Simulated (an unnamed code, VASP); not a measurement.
# Cross-check of HfO2 between VASP and the unnamed code

One calculation is typed for both programs; each brings its own data sets and cutoff. How far apart do they land? The cell is taken from a series of VASP runs on this material, whose earlier steps may have relaxed, scaled or displaced it; both programs get it as it stands.

Program: the unnamed code. Level of theory: plane waves, with VASP 6.6.1 beside it; dielectric response at LDA. Results are calculated unless marked as measured.

### Step 1. Set-up

Symmetry: P4_2/nmc, No. 137, tetragonal system. The conventional cell has a = 3.630 Å, b = 3.630 Å, c = 5.018 Å, α = 90.00°, β = 90.00°, γ = 90.00°. Nearest to Hf lie 8 O at 2.08 to 2.36 Å. O has 4 Hf at 2.08 to 2.36 Å nearest. Farther neighbours and most contacts between anions are not listed.

### Step 2. The unnamed code: dielectric response, LDA

The unnamed code runs on its default PAW (the set named soft_2) files.

The response to a field tests empty states and converges slowly with the mesh.

Input file input.yaml:

```yaml
crystal:
  lattice:
    - [3.6304441137, 0.0, 0.0]
    - [0.0, 3.6304441137, 0.0]
    - [0.0, 0.0, 5.0180935865]
  atoms:
    - { symbol: Hf, position: [0.5, 0.5, 0.5] }
    - { symbol: Hf, position: [0.0, 0.0, 0.0] }
    - { symbol: O, position: [0.0, 0.5, 0.7009118551] }
    - { symbol: O, position: [0.5, 0.0, 0.7990881449] }
    - { symbol: O, position: [0.5, 0.0, 0.2990881449] }
    - { symbol: O, position: [0.0, 0.5, 0.2009118551] }
hamiltonian:
  xc: lda
  pseudopotentials: { kind: paw }
kpoints:
  mp_grid: { grid: [10, 10, 6] }
scf:
  occupations: { method: fixed }
dielectric:
  method: response
```

Started as:

```console
dft run input.yaml --threads 4 --pin off --max-ram 9216MiB --backend cpu --events-out ev --progress --plain --runs-dir out
```

Numbers of over 12 decimals in the logs are rounded to 6 here.

The program printed:

```text
Engine: dft, aarch64-unknown-linux-gnu
Pseudopotentials: kind: paw
Pseudopotential: Hf, paw, valence charge 26, recommended cutoff 420 eV (normal), Hf.paw
Pseudopotential: O, paw, valence charge 6, recommended cutoff 420 eV (normal), O.paw
Functional definition: SPW92
  exchange = slater_x
  correlation = pw_c
Crystal: 6 atoms, lattice volume = 66.139 Å³
Basis set: ecut = 420 eV, 1281 PW (Γ), exchange–correlation on 60×60×72 points (8 copies of the dense FFT grid, shifted against one another)
Bands: 46, of which v1, the nominal top of the filled ones, is band 38 counted from 1 (37 counted from 0)
Symmetry: 16 space group operations
k-points: 192 of 600 (irreducible under 2 space group operations, time reversal used)
Non-local potential: Hf, projectors of the file, l = 0: 3, l = 1: 2, l = 2: 2, l = 3: 3
Non-local potential: O, projectors of the file, l = 0: 2, l = 1: 2, l = 2: 1
PAW form: soft (Blöchl's): semilocal exchange-correlation on the pseudo side does not see the compensation charge
PAW frozen core: Hf, regenerated for the run's functional, and the local potential with it (the file was generated under x = pbe(κ = 0.804, μ = 0.219515), c = pbe(β = 0.066725))
PAW frozen core: O, regenerated for the run's functional, and the local potential with it (the file was generated under x = pbe(κ = 0.804, μ = 0.219515), c = pbe(β = 0.066725))
PAW one-centre angular grid: Hf, 590 points (default); XC on 64 Gauss nodes
PAW one-centre angular grid: O, 110 points (default); XC on 64 Gauss nodes
Initial density: superposition of atomic densities (neutral atoms: chi_scale 0, normalization atom), corrected by the library's trained network
Initial wavefunctions: pseudopotential atomic-orbital guess
Functional: x = slater, c = lda
SCF iter   1: F=—  HF=-33185.993840 eV  |F-HF|=—  |Δ(HF+E_count)|=         —  Δρ=2.05e-2  dr2=2.47e-1  ethr=1.77e-3  ⟨swp⟩=4.1  Hψ=24637  notcnv=0  defer=812
preconditioner: auto → Resta (q_TF=auto, 2.792 Å⁻¹)  ε∞=5.6  [insulator: Δε(μ)=3.644 eV  Ē_g=18.054 eV  n_scr=28 (ndim 8)  ℏωp=38.7 eV  f_vac=0.061  ε∞_Penn≈5.6]
SCF iter   2: F=—  HF=-33185.933190 eV  |F-HF|=—  |Δ(HF+E_count)|=   6.07e-2  Δρ=5.17e-3  dr2=5.37e-3  ethr=3.25e-4  ⟨swp⟩=2.0  Hψ=14725  notcnv=0  defer=1139
SCF iter   3: F=—  HF=-33185.931697 eV  |F-HF|=—  |Δ(HF+E_count)|=   1.49e-3  Δρ=2.59e-3  dr2=1.97e-3  ethr=7.07e-6  ⟨swp⟩=2.0  Hψ=13669  notcnv=0  defer=1152
SCF iter   4: F=—  HF=-33185.931636 eV  |F-HF|=—  |Δ(HF+E_count)|=   6.12e-5  Δρ=1.26e-3  dr2=5.98e-4  ethr=2.59e-6  ⟨swp⟩=2.3  Hψ=14700  notcnv=0  defer=1118
SCF iter   5: F=—  HF=-33185.931165 eV  |F-HF|=—  |Δ(HF+E_count)|=   4.71e-4  Δρ=3.07e-4  dr2=4.33e-5  ethr=7.87e-7  ⟨swp⟩=2.0  Hψ=12747  notcnv=0  defer=726
SCF iter   6: F=—  HF=-33185.931148 eV  |F-HF|=—  |Δ(HF+E_count)|=   1.78e-5  Δρ=4.23e-5  dr2=1.12e-6  ethr=5.70e-8  ⟨swp⟩=2.0  Hψ=14024  notcnv=0  defer=726
SCF iter   7: F=—  HF=-33185.931147 eV  |F-HF|=—  |Δ(HF+E_count)|=   2.65e-7  Δρ=6.91e-6  dr2=4.86e-8  ethr=1.47e-9  ⟨swp⟩=2.0  Hψ=14520  notcnv=0  defer=726
SCF iter   8: F=—  HF=-33185.931147 eV  |F-HF|=—  |Δ(HF+E_count)|=   4.44e-9  Δρ=2.55e-6  dr2=5.36e-9  ethr=6.39e-11  ⟨swp⟩=2.3  Hψ=14626  notcnv=0  defer=726
SCF iter   9: F=—  HF=-33185.931147 eV  |F-HF|=—  |Δ(HF+E_count)|=   1.00e-9  Δρ=5.38e-7  dr2=2.03e-10  ethr=7.06e-12  ⟨swp⟩=2.1  Hψ=12769  notcnv=0  defer=726
SCF iter  10: F=-33185.931147 eV  HF=-33185.931147 eV  |F-HF|=1.46e-11  |Δ(HF+E_count)|=  2.91e-11  Δρ=1.18e-7  dr2=9.59e-12  ethr=1.00e-12  ⟨swp⟩=9.2  Hψ=29525  notcnv=0
SCF 1 converged in 10 iterations: F = -33185.931147 eV  dr2 = 9.59e-12
  greatest PAW one-centre occupation: 0.999 electrons in one spin orbital (limit 2), on the Hf atom at site 1 (counted from 0), in its partial waves of l = 3
DFPT response loops at Γ: preconditioner auto → Resta (q_TF=auto, 2.792 Å⁻¹)  ε∞=3.9 (no band partly filled); β = 1.00, the filter's whole step (`scf.mixing.beta` (0.50) is not read by the response loops at its default; to damp them type it under 1.00, their step now; it binds the ground state too); Broyden in place of MSR1
SCF converged after 10 iterations
Free energy (F): -33185.931147 eV
Harris-Foulkes:  -33185.931147 eV  (|F-HF|=1.46e-11)
Internal energy: -33185.931147 eV  (E = F + TS)
E sigma→0 (E₀):  -33185.931147 eV
Fermi energy:    14.960761 eV
--- Per-component energies (eV) ---
  E_band       = 55.336900
  E_kinetic    = 1539.406613
  E_local      = -11643.920678  (includes V_loc(G=0)·N_el)
  E_nonlocal   = -2263.331389
  E_hartree    = 5320.501922
  E_xc         = -884.722887
  E_vxc        = -905.757911  (∫ρ·V_xc dr)
  E_paw        = -13958.536292  (= ΣΔE_a)
  E_vpaw       = 2687.926226  (= ΣTr[D̂ρ^β])
  E_aug_tail   = 0.010116  (compensation charges beyond the density's cutoff)
  E_ewald      = -11300.640723
  E_core_change = 5.302171  (= ΣΔE_core)
  E_smearing   = -0.000000  (= −TS)
  E_closure    = -0.000000  (closes the sum)
  Σ components = -33185.931147   (vs F -33185.931147, Δ=0.00e0)
--- Band table (eV; the first three rows and the last of 192) ---
  k-point 0: bands = [... 34 lower, 14.4222, 14.4222, 14.4842, 14.9196, 18.9000, 19.0405, 20.0064, 20.6068, ... 4 higher]
  k-point 1: bands = [... 34 lower, 13.9690, 14.4483, 14.4483, 14.4686, 18.9933, 19.2117, 20.0763, 20.4632, ... 4 higher]
  k-point 2: bands = [... 34 lower, 13.8580, 13.8580, 14.5007, 14.5007, 19.2598, 19.6511, 20.0993, 20.2227, ... 4 higher]
  k-point 191: bands = [... 34 lower, 13.0563, 13.0563, 14.5192, 14.5192, 20.1811, 20.1811, 20.8189, 20.8189, ... 4 higher]
--- Dielectric response (ions clamped): 2 representative field directions + reference, on 192 of 600 k-points (Σ response iterations 17) ---
  k mesh reduced under 2 symmetry operations, with k and −k counted as one. Each operation leaves every solved perturbation unchanged. A smaller set is not considered because the run solves the response to a homogeneous field
  ε∞ (high-frequency dielectric tensor):
        5.507332     0.000000     0.000000
        0.000000     5.507332     0.000000
        0.000000     0.000000     4.739979
  Born effective charges Z* (e; rows j = field, columns β = displacement):
    site 0:
         5.66531   -0.00000    0.00000
         0.00000    5.66531    0.00000
        -0.00000    0.00000    4.68976
    site 1:
         5.66531   -0.00000    0.00000
         0.00000    5.66531   -0.00000
         0.00000    0.00000    4.68976
    site 2:
        -3.48161    0.00000   -0.00000
         0.00000   -2.18370    0.00000
         0.00000   -0.00000   -2.34488
    site 3:
        -3.48161    0.00000   -0.00000
         0.00000   -2.18370    0.00000
        -0.00000    0.00000   -2.34488
    site 4:
        -2.18370    0.00000   -0.00000
        -0.00000   -3.48161    0.00000
        -0.00000    0.00000   -2.34488
    site 5:
        -2.18370    0.00000   -0.00000
         0.00000   -3.48161    0.00000
        -0.00000    0.00000   -2.34488
  Z* charge neutrality: 5.383e-7 e pre-enforcement
  k-mesh period / interband length: 30.1 Å / 1.42 Å = 21.21 at k = (0.0000, 0.0000, 0.0000), direct gap 3.980 eV — 14 or more, which is no proof of convergence
```

Run time: 1.7 min. Hardware: 4 threads of Arm Neoverse V1, shared host; peak memory 2 GiB; 6.6 min of CPU time.

[end of part 1 of 2]

[Lines on the potential files, build, host, timing and source positions are cut from VASP's logs without a mark.]

[Logs are printed without paths, hosts, clocks, repeated set-up lines and the standing remarks that a program may print on its own settings, such as how far it seeks lower states.]

[Hosts, paths, dates, database ids (printed as entryN), source tags and the programs' standing remarks are cut or masked in the printed files.]
